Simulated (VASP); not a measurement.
# AlInSb2 (Pm) in VASP: further runs

Runs on AlInSb2. Level: PBEsol. Tasks: single point.

Everything below comes from runs of VASP 6.6.1. Logs are shortened: lines on timing, memory, paths and dates and some standing lists are left out, and cuts for length are marked.

### 1 The cell of the first run

It takes space group Pm (No. 6, monoclinic). Conventional cell: a = 4.478 Å, b = 4.478 Å, c = 6.331 Å, α = 90.00°, β = 90.00°, γ = 90.00°. Al (site symmetry m) has 4 Sb at 2.63 to 2.74 Å within 3.5 Å. Within 3.1 Å of In (site symmetry m) lie 3 Sb at 2.36 to 2.82 Å. Sb (site symmetry m) has 2 Al at 2.63 to 2.74 Å and 2 In at 2.82 Å within 3.5 Å. Sb (site symmetry m) has 1 In at 2.36 Å and 2 Al at 2.70 Å within 3.1 Å.

### 2 Single point, PBEsol (atoms displaced along a vibrational mode)

INCAR

```
SYSTEM = AlInSb2
ALGO = Normal
EDIFF = 1E-6
ENCUT = 500
GGA = PS
GGA_COMPAT = .FALSE.
ISIF = 2
ISMEAR = 0
LASPH = .TRUE.
LCHARG = .TRUE.
LELF = .TRUE.
LREAL = .FALSE.
LVHAR = .TRUE.
LWAVE = .FALSE.
NBANDS = 21
NELM = 120
PREC = Accurate
SIGMA = 0.05
```

KPOINTS

```
k-points
0
G
  8 8 6
  0 0 0
```

POSCAR

```
AlInSb2
1.0
    4.4775490545      0.0000000000      0.0000000000
    0.0000000000      4.4775490545      0.0000000000
    0.0000000000      0.0000000000      6.3307047623
Al In Sb
1 1 2
Direct
    0.0000000000      0.0077350939      0.0000000000
    0.5000000000      0.4349534811      0.5000000000
    0.0000000000      0.4926229624      0.2334933420
    0.5000000000      0.0670009410      0.7665066580
```

Potentials or basis: VASP PAW PBE potentials, release 64 (Al, In_d, Sb).

Started as:

```sh
> cat potpaw_PBE.64/Al/POTCAR potpaw_PBE.64/In_d/POTCAR potpaw_PBE.64/Sb/POTCAR > POTCAR
> mpirun -np 1 vasp_std > vasp.out
```

OUTCAR:

```text
SYSTEM = AlInSb2
   EDIFF = 1E-6
   ENCUT = 500
   GGA = PS
   ISIF = 2
   ISMEAR = 0
   LASPH = .TRUE.
   LREAL = .FALSE.
   NELM = 120
   PREC = Accurate

 ion  position               nearest neighbor table
   1  0.000  0.008  0.000-   3 2.63   4 2.70   4 2.70   3 2.74
   2  0.500  0.435  0.500-   4 2.36   3 2.82   3 2.82   4 3.29
   3  0.000  0.493  0.233-   1 2.63   1 2.74   2 2.82   2 2.82
   4  0.500  0.067  0.767-   2 2.36   1 2.70   1 2.70   2 3.29

  LATTYP: Found a simple tetragonal cell.
 ALAT       =     4.4775490545
 C/A-ratio  =     1.4138772541

  Lattice vectors:

 A1 = (   4.4775490545,   0.0000000000,   0.0000000000)
 A2 = (   0.0000000000,   4.4775490545,   0.0000000000)
 A3 = (   0.0000000000,   0.0000000000,   6.3307047623)

Analysis of symmetry for initial positions (statically):
=====================================================================
 Subroutine PRICEL returns:
 Original cell was already a primitive cell.

 Routine SETGRP: Setting up the symmetry group for a
 simple tetragonal supercell.

 Subroutine GETGRP returns: Found  2 space group operations
 (whereof  2 operations were pure point group operations)
 out of a pool of 16 trial point group operations.

The static configuration has the point symmetry C_1h.

Analysis of symmetry for dynamics (positions and initial velocities):
=====================================================================
 Subroutine PRICEL returns:
 Original cell was already a primitive cell.

 Routine SETGRP: Setting up the symmetry group for a
 simple tetragonal supercell.

 Subroutine GETGRP returns: Found  2 space group operations
 (whereof  2 operations were pure point group operations)
 out of a pool of 16 trial point group operations.

The dynamic configuration has the point symmetry C_1h.

 Subroutine INISYM returns: Found  2 space group operations
 (whereof  2 operations are pure point group operations),
 and found     1 'primitive' translations

----------------------------------------------------------------------------------------

                                     Primitive cell

  volume of cell :     126.9208

  direct lattice vectors                    reciprocal lattice vectors
     4.477549054  0.000000000  0.000000000     0.223336470  0.000000000  0.000000000
     0.000000000  4.477549054  0.000000000     0.000000000  0.223336470  0.000000000
     0.000000000  0.000000000  6.330704762     0.000000000  0.000000000  0.157960296

  length of vectors
     4.477549054  4.477549054  6.330704762     0.223336470  0.223336470  0.157960296

  position of ions in fractional coordinates (direct lattice)
     0.000000000  0.007735094  0.000000000
     0.500000000  0.434953481  0.500000000
     0.000000000  0.492622962  0.233493342
     0.500000000  0.067000941  0.766506658

  ion indices of the primitive-cell ions
   primitive index   ion index
                 1           1
                 2           2
                 3           3
                 4           4

----------------------------------------------------------------------------------------

 KPOINTS: k-points

Automatic generation of k-mesh.
 Grid dimensions read from file:
 generate k-points for:    8    8    6

 Generating k-lattice:

  Cartesian coordinates                     Fractional coordinates (reciprocal lattice)
     0.027917059  0.000000000  0.000000000     0.125000000  0.000000000  0.000000000
     0.000000000  0.027917059  0.000000000     0.000000000  0.125000000  0.000000000
     0.000000000  0.000000000  0.026326716     0.000000000  0.000000000  0.166666667

  Length of vectors
     0.027917059  0.027917059  0.026326716

  Shift w.r.t. Gamma in fractional coordinates (k-lattice)
     0.000000000  0.000000000  0.000000000

 Subroutine IBZKPT returns following result:
 ===========================================

 Found    130 irreducible k-points:

 Following reciprocal coordinates:
            Coordinates               Weight
  0.000000  0.000000  0.000000      1.000000
  0.125000  0.000000  0.000000      2.000000
  0.000000  0.125000  0.000000      2.000000
  0.250000  0.000000  0.000000      2.000000
  0.000000  0.250000  0.000000      2.000000
  0.375000  0.000000  0.000000      2.000000
[... 16 lines left out ...]
  0.500000  0.375000  0.000000      2.000000
 -0.375000  0.500000  0.000000      2.000000
 [... further k-points ...]
   k-points           NKPTS =    130   k-points in BZ     NKDIM =    130   number of bands    NBANDS=     21
   number of dos      NEDOS =    301   number of ions     NIONS =      4
   total plane-waves  NPLWV =  62208
   dimension x,y,z NGX =    36 NGY =   36 NGZ =   48
   dimension x,y,z NGXF=    72 NGYF=   72 NGZF=   96
   ions per type =               1   1   2
   NGX,Y,Z   is equivalent  to a cutoff of  13.37, 13.37, 12.60 a.u.
   NGXF,Y,Z  is equivalent  to a cutoff of  26.73, 26.73, 25.21 a.u.
 SYSTEM =  AlInSb2
[... 87 lines left out ...]
     21      11.6717      0.00000

 k-point     3 :       0.0000    0.1250    0.0000
  band No.  band energies     occupation
      1     -10.2522      2.00000
      2      -9.9643      2.00000
      3      -9.9590      2.00000
      4      -9.8450      2.00000
      5      -9.8190      2.00000
      6      -5.9355      2.00000
[... 13 lines left out ...]
     20      11.1544      0.00000
     21      11.5280      0.00000

 k-point     4 :       0.2500    0.0000    0.0000
  band No.  band energies     occupation
      1     -10.2453      2.00000
      2      -9.9865      2.00000
      3      -9.9555      2.00000
      4      -9.8323      2.00000
      5      -9.8217      2.00000
      6      -5.6629      2.00000
[... 13 lines left out ...]
     20      10.9070      0.00000
     21      11.3526      0.00000

 k-point     5 :       0.0000    0.2500    0.0000
  band No.  band energies     occupation
      1     -10.2580      2.00000
      2      -9.9650      2.00000
      3      -9.9504      2.00000
      4      -9.8464      2.00000
      5      -9.8205      2.00000
      6      -5.6949      2.00000
[... 13 lines left out ...]
     20      10.7054      0.00000
     21      11.0430      0.00000

 k-point     6 :       0.3750    0.0000    0.0000
  band No.  band energies     occupation
      1     -10.2422      2.00000
      2      -9.9987      2.00000
      3      -9.9538      2.00000
      4      -9.8325      2.00000
      5      -9.8156      2.00000
      6      -5.2588      2.00000
[... 13 lines left out ...]
     20      10.3085      0.00000
     21      10.7128      0.00000

 k-point     7 :       0.0000    0.3750    0.0000
  band No.  band energies     occupation
      1     -10.2639      2.00000
      2      -9.9657      2.00000
      3      -9.9418      2.00000
      4      -9.8476      2.00000
      5      -9.8221      2.00000
      6      -5.3612      2.00000
[... 13 lines left out ...]
     20      10.0578      0.00000
     21      10.7552      0.00000
[... 291 lines left out ...]
      1     -10.2493      2.00000
      2     -10.0039      2.00000
      3      -9.9408      2.00000
      4      -9.8369      2.00000
      5      -9.8119      2.00000
      6      -4.6151      2.00000
[... 13 lines left out ...]
     20      11.6294      0.00000
     21      11.8984      0.00000

 k-point    21 :      -0.2500    0.5000    0.0000
  band No.  band energies     occupation
      1     -10.2622      2.00000
      2      -9.9869      2.00000
      3      -9.9319      2.00000
      4      -9.8366      2.00000
      5      -9.8244      2.00000
      6      -4.8363      2.00000
[... 13 lines left out ...]
     20      11.1923      0.00000
     21      12.2674      0.00000

 k-point    22 :       0.3750    0.3750    0.0000
  band No.  band energies     occupation
      1     -10.2567      2.00000
      2      -9.9993      2.00000
      3      -9.9330      2.00000
      4      -9.8375      2.00000
      5      -9.8160      2.00000
      6      -4.6762      2.00000
[... 13 lines left out ...]
     20      11.7692      0.00000
     21      12.4308      0.00000

 k-point    23 :       0.5000    0.3750    0.0000
  band No.  band energies     occupation
      1     -10.2554      2.00000
      2     -10.0042      2.00000
      3      -9.9322      2.00000
      4      -9.8391      2.00000
      5      -9.8116      2.00000
      6      -4.3985      2.00000
[... 13 lines left out ...]
     20      12.4944      0.00000
     21      12.8832      0.00000

 k-point    24 :      -0.3750    0.5000    0.0000
  band No.  band energies     occupation
      1     -10.2592      2.00000
      2      -9.9994      2.00000
      3      -9.9295      2.00000
      4      -9.8383      2.00000
      5      -9.8159      2.00000
      6      -4.5139      2.00000
[... 13 lines left out ...]
     20      12.3233      0.00000
     21      13.3155      0.00000

 [... further k-points ...]

------------------------ aborting loop because EDIFF is reached ----------------------------------------

  FORCE on cell =-STRESS in cart. coord.  units (eV):
  Direction    XX          YY          ZZ          XY          YZ          ZX
  --------------------------------------------------------------------------------------
  -------------------------------------------------------------------------------------
  Total       -0.4671058      4.0401801      5.3451860      0.0000000     -5.4117306      0.0000000
  in kB       -5.8964833     51.0009824     67.4746503      0.0000000    -68.3146713      0.0000000
  external PRESSURE =      37.5263831 kB  Pullay stress =       0.0000000 kB

 VOLUME and BASIS-vectors are now :
 -----------------------------------------------------------------------------
  energy-cutoff  :      500.00
  volume of cell :      126.92
      direct lattice vectors                 reciprocal lattice vectors
     4.477549054  0.000000000  0.000000000     0.223336470  0.000000000  0.000000000
     0.000000000  4.477549054  0.000000000     0.000000000  0.223336470  0.000000000
     0.000000000  0.000000000  6.330704762     0.000000000  0.000000000  0.157960296

 POSITION                                       TOTAL-FORCE (eV/Angst)
 -----------------------------------------------------------------------------------
      0.00000      0.03463      0.00000         0.000000     -0.153890     -0.233173
      2.23877      1.94753      3.16535         0.000000      4.310849     -3.300162
      0.00000      2.20574      1.47818         0.000000      0.429893      0.224640
      2.23877      0.30000      4.85253         0.000000     -4.586852      3.308695
 -----------------------------------------------------------------------------------
    total drift:                                0.000000      0.000241     -0.000077

  FREE ENERGIE OF THE ION-ELECTRON SYSTEM (eV)
  ---------------------------------------------------
  free  energy   TOTEN  =       -15.2885117469 eV

  energy  without entropy=      -15.2885097636  energy(sigma->0) =      -15.28851076
```

It took 5.2 min on 1 thread of Oxide Virtual Turin-like, shared host; peak memory 0.45 GiB.

Results:

- Free energy: -15.2885 eV
- Pressure: 3.8 GPa
- Largest force: 5.656 eV/Å
- Band gap on the k mesh: 0.21 eV

Forces in eV/Å, atoms in the order of the input:
```
Al   0.000 -0.154 -0.233
In   0.000  4.311 -3.300
Sb   0.000  0.430  0.225
Sb   0.000 -4.587  3.309
```

Levels at points of the mesh, in eV from the valence-band top:
| k point | band 11 | band 12 | band 13 | band 14 | band 15 | band 16 |
| --- | --- | --- | --- | --- | --- | --- |
| (0.00, 0.00, 0.00) | -1.02 | -0.25 | 0.00 | 0.21 | 0.76 | 1.07 |
| (0.50, 0.00, 0.00) | -3.11 | -1.67 | -0.62 | 1.48 | 1.59 | 3.92 |
| (0.00, 0.50, 0.00) | -2.76 | -1.90 | -0.90 | 1.55 | 2.07 | 3.56 |
| (0.50, 0.50, 0.00) | -2.72 | -2.61 | -2.22 | 0.58 | 0.59 | 0.94 |
| (0.00, 0.00, 0.50) | -2.03 | -1.61 | -0.92 | 1.02 | 1.13 | 2.08 |
| (0.50, 0.00, 0.50) | -1.67 | -1.24 | -0.27 | 0.49 | 0.50 | 2.54 |
| (0.00, 0.50, 0.50) | -1.68 | -1.29 | -1.06 | 0.43 | 0.90 | 2.83 |
| (0.50, 0.50, 0.50) | -3.37 | -2.91 | -2.69 | 2.90 | 3.08 | 3.31 |

Caveat: the cell differs from its parent crystal (atoms displaced along a vibrational mode); the stress differs along the axes, from -1 to 7 GPa; semilocal functionals underestimate gaps, and a narrow one can read as zero; the PAW data sets were made with another functional, which shifts forces and pressure a little; spin-orbit coupling is left out, which moves the levels of the heavy elements. A k mesh can miss the band edges.

### 3 Single point, PBEsol (atoms displaced along a vibrational mode)

INCAR

```
PREC = Accurate ; ENCUT = 500
EDIFF = 1E-6 ; ISMEAR = 0
SIGMA = 0.05 ; LREAL = False
LASPH = True ; NELM = 120
ALGO = Normal ; ISIF = 2
LWAVE = False ; LCHARG = False
GGA = PS ; NBANDS = 21
GGA_COMPAT = False
```

KPOINTS

```
regular mesh
0
Gamma
  8 8 6
```

POSCAR

```
AlInSb2
1.0
    4.4775490545      0.0000000000      0.0000000000
    0.0000000000      4.4775490545      0.0000000000
    0.0000000000      0.0000000000      6.3307047623
Al In Sb
1 1 2
Direct
    0.0000000000     -0.0058013204      0.0000000000
    0.5000000000      0.5487848892      0.5000000000
    0.0000000000      0.5055327782      0.2334933420
    0.5000000000     -0.0502507057      0.7665066580
```

Potentials or basis: VASP PAW PBE potentials, release 64 (Al, In_d, Sb).

Started as:

```sh
> cat potpaw_PBE.64/Al/POTCAR potpaw_PBE.64/In_d/POTCAR potpaw_PBE.64/Sb/POTCAR > POTCAR
> mpirun -np 1 vasp_std > vasp.out
```

Wall time 5.4 min (1 thread of Oxide Virtual Turin-like, shared host); peak memory 0.45 GiB.

Results (log left out):

| Item | Value |
| --- | --- |
| Free energy | -15.8544 eV |
| Pressure | 2.1 GPa |
| Largest force | 3.724 eV/Å |
| Band gap on the k mesh | 0.19 eV |

Forces on the atoms (eV/Å):
```
Al   0.000  0.105 -0.138
In   0.000 -3.062 -1.757
Sb   0.000 -0.330  0.145
Sb   0.000  3.286  1.751
```

Stress tensor (GPa, compression positive):
```
-0.28  0.00  0.00
 0.00  3.01  4.62
 0.00  4.62  3.65
```

Levels at points of the mesh, in eV from the valence-band top:
```
           k point  band 11  band 12  band 13  band 14  band 15  band 16
(0.00, 0.00, 0.00)    -0.91    -0.29     0.00     0.19     0.78     1.01
(0.50, 0.00, 0.00)    -3.08    -1.67    -0.82     1.52     1.77     3.94
(0.00, 0.50, 0.00)    -2.86    -1.81    -1.00     1.56     2.10     3.69
(0.50, 0.50, 0.00)    -2.71    -2.60    -2.27     0.54     0.66     0.89
(0.00, 0.00, 0.50)    -2.04    -1.58    -1.14     1.02     1.17     2.16
(0.50, 0.00, 0.50)    -1.66    -1.29    -0.43     0.37     0.55     2.71
(0.00, 0.50, 0.50)    -1.63    -1.24    -1.06     0.36     0.79     2.93
(0.50, 0.50, 0.50)    -3.40    -2.99    -2.81     3.06     3.21     3.42
```

Caveat: the cell differs from its parent crystal (atoms displaced along a vibrational mode); semilocal functionals underestimate gaps, and a narrow one can read as zero; the PAW data sets were made with another functional, which shifts forces and pressure a little; spin-orbit coupling is left out, which moves the levels of the heavy elements.

### 4 Single point, PBEsol (atoms displaced along a vibrational mode)

INCAR

```
SYSTEM = AlInSb2
ALGO = Normal ; EDIFF = 1E-6
ENCUT = 500 ; GGA = PS
GGA_COMPAT = .FALSE. ; ISIF = 2
ISMEAR = 0 ; LASPH = .TRUE.
LCHARG = .FALSE. ; LREAL = .FALSE.
LWAVE = .FALSE. ; NBANDS = 21
NELM = 120 ; PREC = Accurate
SIGMA = 0.05
```

KPOINTS

```
k-points
0
G
  8 8 6
  0 0 0
```

POSCAR

```
AlInSb2
1.0
    4.4775490545      0.0000000000      0.0000000000
    0.0000000000      4.4775490545      0.0000000000
    0.0000000000      0.0000000000      6.3307047623
Al In Sb
1 1 2
Direct
    0.0000000000      0.0038675469      0.0000000000
    0.5000000000      0.4674767406      0.5000000000
    0.0000000000      0.4963114812      0.2334933420
    0.5000000000      0.0335004705      0.7665066580
```

Started as:

```sh
> cat potpaw_PBE.64/Al/POTCAR potpaw_PBE.64/In_d/POTCAR potpaw_PBE.64/Sb/POTCAR > POTCAR
> mpirun -np 1 vasp_std > vasp.out
```

Run time: 5.3 min. Hardware: 1 thread of Oxide Virtual Turin-like, shared host; peak memory 0.45 GiB.

It converged, with:

```
Free energy            : -16.2412 eV
Pressure               : 1.0 GPa
Largest force          : 2.239 eV/Å
Band gap on the k mesh : 0.27 eV
```

Forces on the atoms (eV/Å):
```
Al   0.000 -0.065 -0.063
In   0.000  1.957 -0.749
Sb   0.000  0.224  0.079
Sb   0.000 -2.116  0.733
```

Stress tensor (GPa, compression positive):
```
-0.05  0.00  0.00
 0.00  1.44 -2.83
 0.00 -2.83  1.63
```

Levels at points of the mesh, in eV from the valence-band top:
```
           k point  band 9  band 10  band 11  band 12  band 13  band 14  band 15  band 16  band 17  band 18
(0.00, 0.00, 0.00)   -2.56    -2.50    -0.68    -0.22     0.00     0.27     0.95     1.07     2.60     2.71
(0.50, 0.00, 0.00)   -4.85    -3.27    -2.96    -1.57    -0.90     1.64     2.06     4.06     4.09     4.29
(0.00, 0.50, 0.00)   -4.64    -3.21    -2.85    -1.64    -0.98     1.66     2.23     3.93     4.01     4.27
(0.50, 0.50, 0.00)   -5.87    -2.64    -2.61    -2.49    -2.23     0.60     0.84     0.96     1.63     7.60
(0.00, 0.00, 0.50)   -3.50    -1.96    -1.95    -1.46    -1.24     1.12     1.32     2.32     2.62     5.02
(0.50, 0.00, 0.50)   -5.63    -1.54    -1.50    -1.23    -0.56     0.42     0.68     3.02     3.12     3.53
(0.00, 0.50, 0.50)   -5.43    -1.54    -1.42    -1.13    -0.97     0.42     0.80     3.15     3.15     3.76
(0.50, 0.50, 0.50)   -5.76    -3.32    -3.30    -2.95    -2.83     3.30     3.44     3.61     3.88     4.03
```

Caveat: the cell differs from its parent crystal (atoms displaced along a vibrational mode); semilocal functionals underestimate gaps, and a narrow one can read as zero; the PAW data sets were made with another functional, which shifts forces and pressure a little; spin-orbit coupling is left out, which moves the levels of the heavy elements.

### 5 The runs side by side

| cell | gap on the mesh (eV) | pressure (GPa) | largest force (eV/Å) |
| --- | --- | --- | --- |
| as given, atomic positions A | 0.21 | 3.8 | 5.66 |
| as given, atomic positions B | 0.19 | 2.1 | 3.72 |
| as given, atomic positions C | 0.27 | 1.0 | 2.24 |

Alike in all rows: task single point; level PBEsol; potentials or basis VASP PAW PBE potentials, release 64 (Al, In_d, Sb); no spin polarisation; k mesh 8 × 8 × 6; cutoff (eV) 500; smearing gaussian 0.05 eV.

Caveats: semilocal functionals underestimate gaps, and a narrow one can read as zero; the PAW data sets were made with another functional, which shifts forces and pressure a little; spin-orbit coupling is left out, which moves the levels of the heavy elements; the stress differs along the axes, from -1 to 7 GPa (at least some runs).

Total energies depend on the potentials used, so only differences within one code and one set of settings carry meaning.
